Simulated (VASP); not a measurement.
# Mg24H47 (a cell with a defect) in VASP: single point with HSE06

Aim: the single point of Mg24H47 (a cell with a defect) with HSE06.

Everything below comes from runs of VASP 6.6.1. Logs are shortened: lines on timing, memory, paths and dates and some standing lists are left out, and cuts for length are marked.

## 1. The cell of the first run

The cell holds a defect, 71 atoms: a = 8.954 Å, b = 8.954 Å, c = 9.023 Å, α = 90.00°, β = 90.00°, γ = 90.00°.

## 2. Single point, HSE06, collinear spin, zero start

POSCAR reads:

```
Mg24H47
1.0
    8.9543703100      0.0000000000      0.0000000000
    0.0000000000      8.9543703100      0.0000000000
    0.0000000000      0.0000000000      9.0232221000
Mg H
24 47
Direct
    0.2489284489      0.2507124835      0.1661051884
    0.0072634763     -0.0068055231     -0.0000502751
    0.2458628633      0.2494909811      0.4999490325
   -0.0059603415      0.0043707859      0.3308329469
    0.2489333849      0.2507153491      0.8337950674
   -0.0059603858      0.0043713933      0.6690672829
    0.2536889295      0.7448039362      0.1688490768
   -0.0007522497      0.5001889806     -0.0000471518
    0.2302774352      0.7749455151      0.4999495416
   -0.0019582791      0.4997961814      0.3337822882
    0.2536841495      0.7448076298      0.8310514137
   -0.0019555966      0.4997953712      0.6661205584
    0.7547594908      0.2440974871      0.1638043924
    0.4985908092     -0.0006809738     -0.0000498426
    0.7510901535      0.2484370559      0.4999521013
    0.5001845840      0.0017021318      0.3335996689
    0.7547663744      0.2440904169      0.8360983298
    0.5001856544      0.0016976670      0.6663023568
    0.7498432559      0.7511791013      0.1662052111
    0.4985153456      0.5030094710     -0.0000459709
    0.7471685287      0.7506200560      0.4999478088
    0.5212391339      0.4790802900      0.3163829580
    0.7498416199      0.7511745511      0.8336940522
    0.5212372749      0.4790851580      0.6834957058
    0.3583352705      0.3388635423     -0.0000404989
    0.3895810815      0.0867538614      0.1675467118
    0.1424032403      0.1600508654     -0.0000515744
    0.1090104023      0.4142381342      0.1676840080
    0.3587832148      0.3434948312      0.3362787783
    0.3841650508      0.0843120550      0.4999506277
    0.1383960190      0.1659024315      0.3321519914
    0.1083774750      0.4148627760      0.4999511560
    0.3587920098      0.3434935060      0.6636110765
    0.3895859911      0.0867578800      0.8323535901
    0.1383967871      0.1659039020      0.6677502273
    0.1090165735      0.4142411417      0.8322211089
    0.3618439116      0.8315505190     -0.0000524160
    0.3956688308      0.5820389129      0.1716190195
    0.1449215415      0.6601937654     -0.0000489350
    0.1124177856      0.9094561033      0.1720825852
    0.3653957642      0.8292974978      0.3414602503
    0.1442614576      0.6603667546      0.3405614295
    0.0993571042      0.9280095501      0.4999512844
    0.3654007900      0.8292889012      0.6584414076
    0.3956559470      0.5820404289      0.8282834991
    0.1442608400      0.6603669828      0.6593392344
    0.1124189673      0.9094582712      0.8278156794
    0.8647347059      0.3322400918     -0.0000483415
    0.8907871206      0.0819728514      0.1637679073
    0.6403812788      0.1609744802     -0.0000503185
    0.6209379462      0.4099039594      0.1524714495
    0.8550609396      0.3377886996      0.3332668325
    0.8885378945      0.0879864934      0.4999505114
    0.6353072807      0.1717872905      0.3331496548
    0.6003526863      0.4165202629      0.4999327282
    0.8550667701      0.3377859010      0.6666342822
    0.8907873231      0.0819674881      0.8361324314
    0.6353099567      0.1717830025      0.6667529801
    0.6209682907      0.4099037730      0.8474034833
    0.8607837521      0.8360676638     -0.0000506633
    0.8909156912      0.5879871186      0.1672035092
    0.6411188369      0.6639306943     -0.0000436882
    0.6085086097      0.9136594171      0.1679906750
    0.8568342733      0.8364348614      0.3343637507
    0.8810628738      0.5820495586      0.4999522128
    0.6327304741      0.6616465827      0.3343748079
    0.6115653630      0.9184788123      0.4999498830
    0.8568325908      0.8364352958      0.6655361855
    0.8909112091      0.5879810606      0.8327015098
    0.6327292125      0.6616443767      0.6655123463
    0.6085064729      0.9136528695      0.8319127817
```

INCAR.step1 reads:

```
PREC = Accurate
ENCUT = 520
EDIFF = 1E-5
ISMEAR = -1
SIGMA = 0.01
LREAL = Auto
LASPH = True
NELM = 150
ALGO = Normal
ISIF = 2
LWAVE = True
LCHARG = False
ISPIN = 2
MAGMOM = 0 0 0 0 0 0 0 0 0 0 0 0 0 0 0 0 0 0 0 0 0 0 0 0 0 0 0 0 0 0 0 0 0 0 0 0 0 0 0 0 0 0 0 0 0 0 0 0 0 0 0 0 0 0 0 0 0 0 0 0 0 0 0 0 0 0 0 0 0 0 0
LORBIT = 11
NUPDOWN = 1.0
GGA = PE
NBANDS = 92
LUSENCCL = False
```

INCAR.step2 reads:

```
PREC = Accurate
ENCUT = 520
EDIFF = 1E-6
ISMEAR = -1
SIGMA = 0.01
LREAL = Auto
LASPH = True
NELM = 150
ALGO = Normal
ISIF = 2
LWAVE = False
LCHARG = False
ISPIN = 2
MAGMOM = 0 0 0 0 0 0 0 0 0 0 0 0 0 0 0 0 0 0 0 0 0 0 0 0 0 0 0 0 0 0 0 0 0 0 0 0 0 0 0 0 0 0 0 0 0 0 0 0 0 0 0 0 0 0 0 0 0 0 0 0 0 0 0 0 0 0 0 0 0 0 0
LORBIT = 11
NUPDOWN = 1.0
GGA = PE
LHFCALC = True
HFSCREEN = 0.2079
PRECFOCK = Fast
ISTART = 1
NBANDS = 92
LUSENCCL = False
```

KPOINTS reads:

```
Automatic mesh
0
Gamma
  1 1 1
```

Potentials or basis: VASP PAW PBE potentials, release 64 (Mg, H).

Command:

```
$ cat potpaw_PBE.64/Mg/POTCAR potpaw_PBE.64/H/POTCAR > POTCAR
$ cp INCAR.step1 INCAR
$ mpirun -np 1 vasp_gam > vasp.out
$ cp INCAR.step2 INCAR
$ mpirun -np 1 vasp_gam > vasp.out
```

OUTCAR:

```text
PREC = Accurate
   ENCUT = 520
   EDIFF = 1E-6
   ISMEAR = -1
   LREAL = Auto
   LASPH = True
   NELM = 150
   ISIF = 2
   ISPIN = 2
   LORBIT = 11
   NUPDOWN = 1.0
   GGA = PE
   LHFCALC = True
   HFSCREEN = 0.2079
   PRECFOCK = Fast
   ISTART = 1

 ion  position               nearest neighbor table
   1  0.249  0.251  0.166-  28 1.93  26 1.93  31 1.95  27 1.95  25 1.96  29 2.00   5 3.00   3 3.01
                            22 3.46   8 3.50   2 3.50   4 3.50  10 3.51  14 3.51  16 3.51  20 3.51
   2  0.007  0.993  1.000-  27 1.92  60 1.92  40 1.97  47 1.97  57 1.98  49 1.98   6 2.99   4 2.99
                            11 3.48   7 3.48   1 3.50   5 3.50  19 3.50  23 3.50  17 3.51  13 3.51
   3  0.246  0.249  0.500-  32 1.93  30 1.93  31 1.94  35 1.94  33 1.98  29 1.98   1 3.01   5 3.01
                            12 3.49  10 3.49   4 3.50   6 3.50  16 3.52  18 3.52  24 3.61  22 3.61
   4  0.994  0.004  0.331-  49 1.90  43 1.92  31 1.94  64 1.94  53 1.94  40 1.97   2 2.99   6 3.05
                             9 3.32  13 3.39  15 3.44  19 3.48   3 3.50   1 3.50  21 3.52   7 3.60
   5  0.249  0.251  0.834-  36 1.93  34 1.93  35 1.95  27 1.95  25 1.96  33 2.00   1 3.00   3 3.01
                            24 3.46   8 3.50   2 3.50   6 3.50  12 3.51  14 3.51  18 3.51  20 3.51
   6  0.994  0.004  0.669-  57 1.90  43 1.92  35 1.94  68 1.94  53 1.94  47 1.97   2 2.99   4 3.05
                             9 3.32  17 3.39  15 3.44  23 3.48   3 3.50   5 3.50  21 3.52  11 3.60
   7  0.254  0.745  0.169-  38 1.93  40 1.94  39 1.96  37 1.97  42 1.98  41 2.00   9 3.01  11 3.05
                            20 3.44   2 3.48  10 3.50   8 3.51  14 3.51  16 3.52   4 3.60  22 3.63
   8  0.999  0.500  1.000-  48 1.93  39 1.94  61 1.96  69 1.96  28 1.96  36 1.96  10 3.01  12 3.01
                             1 3.50   5 3.50  13 3.50  17 3.50  19 3.51  23 3.51   7 3.51  11 3.51
   9  0.230  0.775  0.500-  43 1.80  42 1.93  46 1.93  41 1.94  44 1.94   7 3.01  11 3.01   4 3.32
                             6 3.32  18 3.50  16 3.50  10 3.56  12 3.56
  10  0.998  0.500  0.334-  52 1.93  42 1.95  32 1.95  61 1.95  28 1.95  65 1.97  12 3.00   8 3.01
                             3 3.49  15 3.49   7 3.50  19 3.51   1 3.51  21 3.51  13 3.51   9 3.56
  11  0.254  0.745  0.831-  45 1.93  47 1.94  39 1.96  37 1.97  46 1.98  44 2.00   9 3.01   7 3.05
                            20 3.44   2 3.48  12 3.50   8 3.51  14 3.51  18 3.52   6 3.60  24 3.63
  12  0.998  0.500  0.666-  56 1.93  46 1.95  32 1.95  69 1.95  36 1.95  65 1.97  10 3.00   8 3.01
                             3 3.49  15 3.49  11 3.50  23 3.51   5 3.51  21 3.51  17 3.51   9 3.56
  13  0.755  0.244  0.164-  49 1.90  51 1.91  48 1.94  50 1.95  52 1.96  54 1.97  17 2.96  15 3.03
                            22 3.27   4 3.39   8 3.50  14 3.50  16 3.50  10 3.51   2 3.51  20 3.58
  14  0.499  0.999  1.000-  50 1.93  37 1.94  34 1.96  26 1.96  71 1.96  63 1.96  18 3.01  16 3.01
                            19 3.50  23 3.50  17 3.50  13 3.50   5 3.51   1 3.51   7 3.51  11 3.51
  15  0.751  0.248  0.500-  53 1.89  56 1.94  52 1.94  58 1.95  54 1.95  55 2.02  17 3.03  13 3.03
                            24 3.35  22 3.35   6 3.44   4 3.44  16 3.49  18 3.49  10 3.49  12 3.49
  16  0.500  0.002  0.334-  54 1.95  63 1.95  67 1.95  26 1.95  41 1.96  30 1.97  18 3.00  14 3.01
                            15 3.49  21 3.49   9 3.50  13 3.50  19 3.51   1 3.51   3 3.52   7 3.52
  17  0.755  0.244  0.836-  57 1.89  59 1.91  48 1.94  50 1.95  56 1.96  58 1.97  13 2.96  15 3.03
                            24 3.27   6 3.39   8 3.50  14 3.50  18 3.50  12 3.51   2 3.51  20 3.58
  18  0.500  0.002  0.666-  58 1.95  71 1.95  67 1.95  34 1.95  44 1.96  30 1.97  16 3.00  14 3.01
                            15 3.49  21 3.49   9 3.50  17 3.50  23 3.51   5 3.51   3 3.52  11 3.52
  19  0.750  0.751  0.166-  63 1.93  61 1.93  64 1.95  62 1.95  60 1.95  66 2.01  23 3.00  21 3.01
                            22 3.46   4 3.48  14 3.50  20 3.50   2 3.50   8 3.51  10 3.51  16 3.51
  20  0.499  0.503  1.000-  62 1.93  25 1.93  38 1.94  45 1.94  51 1.95  59 1.95  22 2.87  24 2.87
                             7 3.44  11 3.44  23 3.50  19 3.50   5 3.51   1 3.51  13 3.58  17 3.58
  21  0.747  0.751  0.500-  65 1.93  67 1.93  64 1.95  68 1.95  70 1.98  66 1.98  19 3.01  23 3.01
                            18 3.49  16 3.49  10 3.51  12 3.51   4 3.52   6 3.52  24 3.57  22 3.57
  22  0.521  0.479  0.316-  51 1.84  55 1.89  29 1.90  66 1.92  38 1.95  20 2.87  13 3.27  24 3.31
                            15 3.35  19 3.46   1 3.46  21 3.57   3 3.61   7 3.63
  23  0.750  0.751  0.834-  71 1.93  69 1.93  68 1.95  62 1.95  60 1.95  70 2.01  19 3.00  21 3.01
                            24 3.46   6 3.48  14 3.50  20 3.50   2 3.50   8 3.51  12 3.51  18 3.51
  24  0.521  0.479  0.683-  59 1.84  55 1.89  33 1.90  70 1.92  45 1.95  20 2.87  17 3.27  22 3.31
                            15 3.35  23 3.46   5 3.46  21 3.57   3 3.61  11 3.63
  25  0.358  0.339  1.000-  20 1.93   1 1.96   5 1.96
  26  0.390  0.087  0.168-   1 1.93  16 1.95  14 1.96
  27  0.142  0.160  1.000-   2 1.92   1 1.95   5 1.95
  28  0.109  0.414  0.168-   1 1.93  10 1.95   8 1.96
  29  0.359  0.343  0.336-  22 1.90   3 1.98   1 2.00
[... 348 lines left out ...]
  volume of cell :      723.49
 maximum number of plane-waves:      9751
 NGX is ok and might be reduce to    70
  NGX = 36; NGY = 36; NGZ = 36

 number of electron      95.0000001 magnetization       1.0000000

 Free energy of the ion-electron system (eV)
  ---------------------------------------------------
  ext. energy  EPLUGINS =         0.00000000
  ---------------------------------------------------
  free energy    TOTEN  =      -233.16307654 eV

  energy without entropy =     -233.16307654  energy(sigma->0) =     -233.16307654

 E-fermi :  -1.2880     XC(G=0):  -7.0770

 val. band max:        2.8637480667   @ k =   0.0000   0.0000   0.0000
 cond. band min:       4.0824554771   @ k =   0.0000   0.0000   0.0000
 fundamental gap:      1.2187074104
 Fermi energy:         3.1471488367

 spin component 1

 k-point     1 :       0.0000    0.0000    0.0000
  band No.  band energies     occupation
      1      -8.4578      1.00000
      2      -6.8096      1.00000
      3      -6.6754      1.00000
      4      -6.6532      1.00000
      5      -6.5942      1.00000
      6      -6.5813      1.00000
[... 51 lines left out ...]
     58       5.1157      0.00000
     59       5.1375      0.00000
 Fermi energy:        -1.2879767704

 spin component 2

 k-point     1 :       0.0000    0.0000    0.0000
  band No.  band energies     occupation
      1      -8.4292      1.00000
      2      -6.7948      1.00000
      3      -6.6460      1.00000
      4      -6.6293      1.00000
      5      -6.5781      1.00000
      6      -6.5604      1.00000
[... 51 lines left out ...]
     58       5.1486      0.00000
     59       5.1497      0.00000
 [bands above 59 left out]

------------------------ aborting loop because EDIFF is reached ----------------------------------------

  FORCE on cell =-STRESS in cart. coord.  units (eV):
  Direction    XX          YY          ZZ          XY          YZ          ZX
  --------------------------------------------------------------------------------------
  -------------------------------------------------------------------------------------
  Total       -1.4331979      2.9504227     -2.1900102     -1.2536439      0.0006195     -0.0014157
  in kB       -3.1738398      6.5337584     -4.8498128     -2.7762145      0.0013719     -0.0031351
  external PRESSURE =      -0.4966314 kB  Pullay stress =       0.0000000 kB

 VOLUME and BASIS-vectors are now :
 -----------------------------------------------------------------------------
  energy-cutoff  :      520.00
  volume of cell :      723.49
      direct lattice vectors                 reciprocal lattice vectors
     8.954370310  0.000000000  0.000000000     0.111677311  0.000000000  0.000000000
     0.000000000  8.954370310  0.000000000     0.000000000  0.111677311  0.000000000
     0.000000000  0.000000000  9.023222100     0.000000000  0.000000000  0.110825156

 POSITION                                       TOTAL-FORCE (eV/Angst)
 -----------------------------------------------------------------------------------
      2.22900      2.24497      1.49880         0.109652      0.075303      0.143919
      0.06504      8.89343      9.02277         0.003955     -0.031071      0.000064
      2.20155      2.23403      4.51115         0.224292      0.305065     -0.000166
      8.90100      0.03914      2.98518         0.073866     -0.061448      0.048585
      2.22904      2.24500      7.52352         0.109620      0.075314     -0.144028
      8.90100      0.03914      6.03714         0.073900     -0.061420     -0.048587
[... 63 lines left out ...]
      5.66569      5.92461      6.00507         0.399805      0.108562      0.193336
      5.44879      8.18119      7.50653        -0.041165      0.035076      0.045557
 -----------------------------------------------------------------------------------
    total drift:                                0.001354      0.014139      0.001860

  FREE ENERGIE OF THE ION-ELECTRON SYSTEM (eV)
  ---------------------------------------------------
  free  energy   TOTEN  =      -233.1630765353 eV

  energy  without entropy=     -233.1630765353  energy(sigma->0) =     -233.16307654

 total charge

# of ion       s       p       d       tot
------------------------------------------
    1        0.146   0.152   0.040   0.338
    2        0.145   0.152   0.040   0.336
    3        0.145   0.151   0.040   0.336
    4        0.147   0.156   0.042   0.345
    5        0.146   0.152   0.040   0.338
    6        0.147   0.156   0.042   0.345
[... 63 lines left out ...]
   70        0.566   0.002   0.000   0.568
   71        0.577   0.002   0.000   0.579
--------------------------------------------------
tot         30.615   3.770   0.970  35.355

 magnetization (x)

# of ion       s       p       d       tot
------------------------------------------
    1        0.001   0.001   0.000   0.003
    2        0.000   0.002   0.000   0.002
    3        0.000  -0.000   0.001   0.001
    4        0.002   0.000   0.000   0.002
    5        0.001   0.001   0.000   0.003
    6        0.002   0.000   0.000   0.002
[... 63 lines left out ...]
   70        0.000   0.001   0.000   0.001
   71       -0.000   0.000   0.000  -0.000
--------------------------------------------------
tot          0.074   0.064   0.014   0.152
```

Run time: 8.1 min. Hardware: 1 × NVIDIA H100 80GB with 1 thread of AMD EPYC 7R13 (Zen 3), shared host; peak memory 1.6 GiB.

What came out:

| Quantity | Value |
| --- | --- |
| Free energy | -233.1631 eV |
| Pressure | 0.0 GPa |
| Largest force | 1.256 eV/Å |
| Net moment | 1.00 μB per cell |
| Site moments | Mg +0.00, +0.02, +0.01 (each value once); H +0.00, -0.00 (each value once) μB |
| Valence electrons inside the program's atomic spheres | Mg 0.34, 0.33, 0.35 (each value once); H 0.58, 0.57, 0.60, 0.59 (each value once) |

Forces on the atoms (eV/Å):
```
Mg   0.110  0.075  0.144
Mg   0.004 -0.031  0.000
Mg   0.224  0.305  0.000
Mg   0.074 -0.061  0.049
Mg   0.110  0.075 -0.144
Mg   0.074 -0.061 -0.049
Mg   0.134 -0.092  0.232
Mg   0.051  0.030  0.000
Mg   0.823 -0.817  0.000
Mg   0.108  0.083  0.078
Mg   0.134 -0.093 -0.232
Mg   0.108  0.083 -0.078
Mg  -0.026  0.033  0.004
Mg  -0.033 -0.033  0.000
Mg  -0.198  0.245  0.000
Mg  -0.145 -0.143  0.048
Mg  -0.026  0.033 -0.004
Mg  -0.145 -0.143 -0.047
Mg  -0.115 -0.104  0.149
Mg  -0.108  0.112 -0.001
Mg  -0.322 -0.224  0.000
Mg  -0.555  0.565  0.974
Mg  -0.116 -0.105 -0.149
Mg  -0.555  0.565 -0.973
H   -0.059 -0.092  0.000
H    0.071  0.011 -0.023
H    0.031 -0.001  0.000
H   -0.103 -0.033 -0.043
H   -0.210 -0.303 -0.205
H    0.165  0.004  0.000
H   -0.026 -0.089 -0.013
H   -0.210 -0.108  0.000
H   -0.210 -0.303  0.205
H    0.071  0.011  0.023
H   -0.026 -0.089  0.013
H   -0.103 -0.033  0.043
H   -0.072  0.109  0.000
H    0.089 -0.005 -0.218
H   -0.006  0.007  0.000
H   -0.150  0.054 -0.076
H   -0.197  0.242 -0.228
H   -0.114  0.079 -0.207
H   -0.091 -0.002  0.000
H   -0.198  0.242  0.228
H    0.090 -0.005  0.218
H   -0.114  0.079  0.207
H   -0.151  0.054  0.076
H   -0.088 -0.030  0.000
H    0.072  0.035 -0.038
H    0.168 -0.013  0.000
H   -0.082 -0.057 -0.028
H   -0.007 -0.040 -0.105
H   -0.030  0.075  0.000
H    0.110 -0.116 -0.095
H    0.496 -0.470  0.001
H   -0.007 -0.040  0.105
H    0.072  0.035  0.038
H    0.110 -0.116  0.095
H   -0.083 -0.056  0.029
H   -0.063  0.033  0.000
H    0.070  0.001 -0.021
H    0.128  0.021  0.000
H   -0.041  0.035 -0.046
H    0.025  0.111 -0.001
H    0.239  0.052  0.000
H    0.400  0.108 -0.193
H   -0.033  0.048  0.000
H    0.025  0.111  0.001
H    0.070  0.001  0.021
H    0.400  0.109  0.193
H   -0.041  0.035  0.046
```

Caveat: the k points lie up to 0.70 Å⁻¹ apart; the PAW data sets were made with another functional, which shifts forces and pressure a little; the total moment is fixed, so each spin has its own Fermi level.
